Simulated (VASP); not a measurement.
# ZrMoC2 (R-3m) in VASP: single point with PBEsol

Aim: the single point of ZrMoC2 with PBEsol.

All numbers are computed with VASP 6.6.1; they aren't measurements. Logs are shortened: lines on timing, memory, paths and dates and some standing lists are left out, and cuts for length are marked.

**1. The cell of the first run**

Symmetry: R-3m, No. 166, trigonal system. The conventional cell has a = 3.201 Å, b = 3.201 Å, c = 15.757 Å, α = 90.00°, β = 90.00°, γ = 120.00°. Zr (site symmetry -3m) has 6 C at 2.32 Å within 3.1 Å. Within 2.9 Å of Mo (site symmetry -3m) lie 6 C at 2.22 Å. C (site symmetry 3m) has 3 Mo at 2.22 Å and 3 Zr at 2.32 Å within 2.9 Å.

**2. Single point, PBEsol**

File INCAR:

```
SYSTEM = ZrMoC2
ALGO = Normal ; EDIFF = 1E-6
ENCUT = 600 ; GGA = PS
GGA_COMPAT = .False. ; ISIF = 2
ISMEAR = 0 ; LASPH = .True.
LCHARG = .False. ; LREAL = .False.
LWAVE = .False. ; NBANDS = 25
NELM = 120 ; PREC = Accurate
SIGMA = 0.1
```

File KPOINTS:

```
k-points
0
Gamma
  8 8 8
  0 0 0
```

File POSCAR:

```
ZrMoC2
1.0
    1.6007210500      0.9241767300      5.2523521700
   -1.6007210500      0.9241767300      5.2523521700
    0.0000000000     -1.8483534600      5.2523521700
Zr Mo C
1 1 2
Direct
    0.4999999997      0.4999999997      0.4999999997
    0.0000000000      0.0000000000      0.0000000000
    0.2556409998      0.2556409998      0.2556409998
    0.7443589996      0.7443589996      0.7443589996
```

Potentials or basis: VASP PAW PBE potentials, release 64 (Zr_sv, Mo_sv, C).

Command:

```bash
$ cat potpaw_PBE.64/Zr_sv/POTCAR potpaw_PBE.64/Mo_sv/POTCAR potpaw_PBE.64/C/POTCAR > POTCAR
$ mpirun -np 1 vasp_std > vasp.out
```

OUTCAR:

```text
SYSTEM = ZrMoC2
   EDIFF = 1E-6
   ENCUT = 600
   GGA = PS
   ISIF = 2
   ISMEAR = 0
   LASPH = .True.
   LREAL = .False.
   NELM = 120
   PREC = Accurate

 ion  position               nearest neighbor table
   1  0.500  0.500  0.500-   3 2.32   3 2.32   4 2.32   4 2.32   3 2.32   4 2.32   2 3.21   2 3.21
                             2 3.21   2 3.21   2 3.21   2 3.21
   2  0.000  0.000  0.000-   4 2.22   4 2.22   4 2.22   3 2.22   3 2.22   3 2.22   1 3.21   1 3.21
                             1 3.21   1 3.21   1 3.21   1 3.21
   3  0.256  0.256  0.256-   2 2.22   2 2.22   2 2.22   1 2.32   1 2.32   1 2.32
   4  0.744  0.744  0.744-   2 2.22   2 2.22   2 2.22   1 2.32   1 2.32   1 2.32

  LATTYP: Found a trigonal (rhomboedric) cell.
 ALAT       =     5.5680888845
 COS(alpha) =     0.8347090828

  Lattice vectors:

 A1 = (   1.6007210500,   0.9241767300,   5.2523521700)
 A2 = (  -1.6007210500,   0.9241767300,   5.2523521700)
 A3 = (   0.0000000000,  -1.8483534600,   5.2523521700)

Analysis of symmetry for initial positions (statically):
=====================================================================
 Subroutine PRICEL returns:
 Original cell was already a primitive cell.

 Routine SETGRP: Setting up the symmetry group for a
 trigonal (rhombohedral) supercell.

 Subroutine GETGRP returns: Found 12 space group operations
 (whereof 12 operations were pure point group operations)
 out of a pool of 12 trial point group operations.

The static configuration has the point symmetry D_3d.

Analysis of symmetry for dynamics (positions and initial velocities):
=====================================================================
 Subroutine PRICEL returns:
 Original cell was already a primitive cell.

 Routine SETGRP: Setting up the symmetry group for a
 trigonal (rhombohedral) supercell.

 Subroutine GETGRP returns: Found 12 space group operations
 (whereof 12 operations were pure point group operations)
 out of a pool of 12 trial point group operations.

The dynamic configuration has the point symmetry D_3d.

 Subroutine INISYM returns: Found 12 space group operations
 (whereof 12 operations are pure point group operations),
 and found     1 'primitive' translations

----------------------------------------------------------------------------------------

                                     Primitive cell

  volume of cell :      46.6204

  direct lattice vectors                    reciprocal lattice vectors
     1.600721050  0.924176730  5.252352170     0.312359233  0.180340687  0.063463630
    -1.600721050  0.924176730  5.252352170    -0.312359233  0.180340687  0.063463630
     0.000000000 -1.848353460  5.252352170     0.000000000 -0.360681375  0.063463630

  length of vectors
     5.568088885  5.568088885  5.568088885     0.366222182  0.366222182  0.366222182

  position of ions in fractional coordinates (direct lattice)
     0.500000000  0.500000000  0.500000000
     0.000000000  0.000000000  0.000000000
     0.255641000  0.255641000  0.255641000
     0.744359000  0.744359000  0.744359000

  ion indices of the primitive-cell ions
   primitive index   ion index
                 1           1
                 2           2
                 3           3
                 4           4

----------------------------------------------------------------------------------------

 KPOINTS: k-points

Automatic generation of k-mesh.
 Grid dimensions read from file:
 generate k-points for:    8    8    8

 Generating k-lattice:

  Cartesian coordinates                     Fractional coordinates (reciprocal lattice)
     0.039044904  0.022542586  0.007932954     0.125000000  0.000000000  0.000000000
    -0.039044904  0.022542586  0.007932954     0.000000000  0.125000000  0.000000000
     0.000000000 -0.045085172  0.007932954     0.000000000  0.000000000  0.125000000

  Length of vectors
     0.045777773  0.045777773  0.045777773

  Shift w.r.t. Gamma in fractional coordinates (k-lattice)
     0.000000000  0.000000000  0.000000000

 Subroutine IBZKPT returns following result:
 ===========================================

 Found     65 irreducible k-points:

 Following reciprocal coordinates:
            Coordinates               Weight
  0.000000  0.000000  0.000000      1.000000
  0.125000  0.000000  0.000000      6.000000
  0.250000  0.000000  0.000000      6.000000
  0.375000 -0.000000 -0.000000      6.000000
  0.500000  0.000000  0.000000      3.000000
  0.125000  0.125000  0.000000      6.000000
[... 16 lines left out ...]
  0.250000  0.125000  0.125000      6.000000
  0.375000  0.125000  0.125000      6.000000
 [... further k-points ...]
   k-points           NKPTS =     65   k-points in BZ     NKDIM =     65   number of bands    NBANDS=     25
   number of dos      NEDOS =    301   number of ions     NIONS =      4
   total plane-waves  NPLWV = 110592
   dimension x,y,z NGX =    48 NGY =   48 NGZ =   48
   dimension x,y,z NGXF=    96 NGYF=   96 NGZF=   96
   ions per type =               1   1   2
   NGX,Y,Z   is equivalent  to a cutoff of  14.33, 14.33, 14.33 a.u.
   NGXF,Y,Z  is equivalent  to a cutoff of  28.66, 28.66, 28.66 a.u.
 SYSTEM =  ZrMoC2
   PREC   = accura    normal or accurate (medium, high low for compatibility)
   ISTART =      0    job   : 0-new  1-cont  2-samecut
   ICHARG =      2    charge: 1-file 2-atom 10-const
   ISPIN  =      1    spin polarized calculation?
   LNONCOLLINEAR =      F non collinear calculations
   LSORBIT =      F    spin-orbit coupling
   LASPH  =      T    aspherical Exc in radial PAW
   ENCUT  =  600.0 eV  44.10 Ry    6.64 a.u.  11.12 11.12 11.12*2*pi/ulx,y,z
   NELM   =    120;   NELMIN=  2; NELMDL= -5     # of ELM steps
   EDIFF  = 0.1E-05   stopping-criterion for ELM
   LREAL  =      F    real-space projection
   EDIFFG = 0.1E-04   stopping-criterion for IOM
   NSW    =      0    number of steps for IOM
   IBRION =     -1    ionic relax: 0-MD 1-quasi-New 2-CG
   NFREE  =      0    steps in history (QN), initial steepest desc. (CG)
   ISIF   =      2    stress and relaxation
   ISYM   =      2    0-nonsym 1-usesym 2-fastsym
   POTIM  = 0.5000    time-step for ionic-motion
   TEBEG  =    0.0;   TEEND  =   0.0 temperature during run
   PSTRESS=    0.0 pullay stress
   NELECT =      34.0000    total number of electrons
   NUPDOWN=      -1.0000    fix difference up-down
   EMIN   =  10.00;   EMAX   =-10.00  energy-range for DOS
   EFERMI =   0.00;   METHOD = LEGACY
   ISMEAR =     0;   SIGMA  =   0.10  broadening in eV -4-tet -1-fermi 0-gaus
   EFERMI_NEDOS =   21; number of points for ismear=-14 and -15
   IALGO  =     38    algorithm
   IMIX   =      4    mixing-type and parameters
     AMIX     =   0.40;   BMIX     =  1.00
     AMIX_MAG =   1.60;   BMIX_MAG =  1.00
  volume/ion in A,a.u.               =      11.66        78.65
  Fermi-wavevector in a.u.,A,eV,Ry     =   1.473587  2.784676 29.544502  2.171460
  Thomas-Fermi vector in A             =   2.588462
   LORBIT       =      0    0 simple, 1 ext, 2 COOP (PROOUT), +10 PAW based schemes
   GGA     = PS    functional components
   LHFCALC =     F    Hartree Fock is set to
   AEXX    =    0.0000 exact exchange contribution
   IVDW    =     0    specifies the selected vdW correction
   LEPSILON=     F    determine dielectric tensor
   LRPA    =     F    only Hartree local field effects (RPA)
 non-spin polarized calculation
 Gauss-broadening in eV      SIGMA  =   0.10
  energy-cutoff  :      600.00
  volume of cell :       46.62
 maximum number of plane-waves:      1573
 NGX is ok and might be reduce to    48
   NGX = 23   NGY = 23   NGZ = 23

 number of electron      34.0000000 magnetization

 Free energy of the ion-electron system (eV)
  ---------------------------------------------------
  ext. energy  EPLUGINS =         0.00000000
  ---------------------------------------------------
  free energy    TOTEN  =       -42.04581811 eV

  energy without entropy =      -42.03813447  energy(sigma->0) =      -42.04197629

 E-fermi :  11.3362     XC(G=0): -12.9526

 val. band max:       11.3296797175   @ k =   0.0000   0.0000   0.0000
 cond. band min:      11.3370902405   @ k =   0.0000   0.0000   0.0000
 fundamental gap:      0.0074105230
 Fermi energy:        11.3362054998

 k-point     1 :       0.0000    0.0000    0.0000
  band No.  band energies     occupation
      1     -50.4853      2.00000
      2     -37.4026      2.00000
      3     -24.5446      2.00000
      4     -24.4831      2.00000
      5     -24.4831      2.00000
      6     -15.7114      2.00000
[... 17 lines left out ...]
     24      14.9544      0.00000
     25      17.1949      0.00000

 k-point     2 :       0.1250    0.0000    0.0000
  band No.  band energies     occupation
      1     -50.4801      2.00000
      2     -37.3871      2.00000
      3     -24.5373      2.00000
      4     -24.5338      2.00000
      5     -24.4955      2.00000
      6     -15.6874      2.00000
[... 17 lines left out ...]
     24      14.7599      0.00000
     25      18.1186      0.00000

 k-point     3 :       0.2500    0.0000    0.0000
  band No.  band energies     occupation
      1     -50.4675      2.00000
      2     -37.3494      2.00000
      3     -24.6650      2.00000
      4     -24.5253      2.00000
      5     -24.5088      2.00000
      6     -15.6307      2.00000
[... 17 lines left out ...]
     24      16.1171      0.00000
     25      17.8019      0.00000

 k-point     4 :       0.3750   -0.0000   -0.0000
  band No.  band energies     occupation
      1     -50.4549      2.00000
      2     -37.3113      2.00000
      3     -24.7905      2.00000
      4     -24.5548      2.00000
      5     -24.4834      2.00000
      6     -15.8998      2.00000
[... 17 lines left out ...]
     24      16.4040      0.00000
     25      18.2499      0.00000
[... 477 lines left out ...]
 k-point    22 :       0.1250    0.1250    0.1250
  band No.  band energies     occupation
      1     -50.4853      2.00000
      2     -37.4027      2.00000
      3     -24.5432      2.00000
      4     -24.4831      2.00000
      5     -24.4831      2.00000
      6     -15.7171      2.00000
[... 17 lines left out ...]
     24      14.5416      0.00000
     25      17.7276      0.00000

 k-point    23 :       0.2500    0.1250    0.1250
  band No.  band energies     occupation
      1     -50.4801      2.00000
      2     -37.3873      2.00000
      3     -24.5376      2.00000
      4     -24.5316      2.00000
      5     -24.4955      2.00000
      6     -15.6950      2.00000
[... 17 lines left out ...]
     24      15.1360      0.00000
     25      17.9829      0.00000

 k-point    24 :       0.3750    0.1250    0.1250
  band No.  band energies     occupation
      1     -50.4675      2.00000
      2     -37.3495      2.00000
      3     -24.6653      2.00000
      4     -24.5252      2.00000
      5     -24.5071      2.00000
      6     -15.6350      2.00000
[... 17 lines left out ...]
     24      15.7491      0.00000
     25      17.3515      0.00000

 [... further k-points ...]
[... 5 lines left out ...]
  --------------------------------------------------------------------------------------
  -------------------------------------------------------------------------------------
  Total       -2.7181962     -2.7181962     -2.7711982     -0.0000000     -0.0000000      0.0000000
  in kB      -93.4147818    -93.4147820    -95.2362753     -0.0000000     -0.0000000      0.0000000
  external PRESSURE =     -94.0219464 kB  Pullay stress =       0.0000000 kB

 VOLUME and BASIS-vectors are now :
 -----------------------------------------------------------------------------
  energy-cutoff  :      600.00
  volume of cell :       46.62
      direct lattice vectors                 reciprocal lattice vectors
     1.600721050  0.924176730  5.252352170     0.312359233  0.180340687  0.063463630
    -1.600721050  0.924176730  5.252352170    -0.312359233  0.180340687  0.063463630
     0.000000000 -1.848353460  5.252352170     0.000000000 -0.360681375  0.063463630

 POSITION                                       TOTAL-FORCE (eV/Angst)
 -----------------------------------------------------------------------------------
      0.00000      0.00000      7.87853         0.000000      0.000000     -0.000000
      0.00000      0.00000      0.00000         0.000000      0.000000     -0.000000
      0.00000      0.00000      4.02815         0.000000     -0.000000     -0.041427
      0.00000      0.00000     11.72891         0.000000      0.000000      0.041427
 -----------------------------------------------------------------------------------
    total drift:                                0.000000     -0.000000      0.000009

  FREE ENERGIE OF THE ION-ELECTRON SYSTEM (eV)
  ---------------------------------------------------
  free  energy   TOTEN  =       -42.0458181079 eV

  energy  without entropy=      -42.0381344715  energy(sigma->0) =      -42.04197629
```

Wall time 7.2 min (1 thread of Intel Xeon 8259CL, shared host); peak memory 0.37 GiB.

Results:

```
Free energy            : -42.0458 eV
Pressure               : -9.4 GPa
Largest force          : 0.041 eV/Å
Band gap on the k mesh : zero (band 17 reaches 11.68 eV, above the bottom of band 18 at 10.33 eV)
```

Forces on the atoms (eV/Å):
```
Zr   0.000  0.000  0.000
Mo   0.000  0.000  0.000
C    0.000  0.000 -0.041
C    0.000  0.000  0.041
```

Stress tensor (GPa, compression positive):
```
-9.34  0.00  0.00
 0.00 -9.34  0.00
 0.00  0.00 -9.52
```

Caveat: the PAW data sets were made with another functional, which shifts forces and pressure a little.
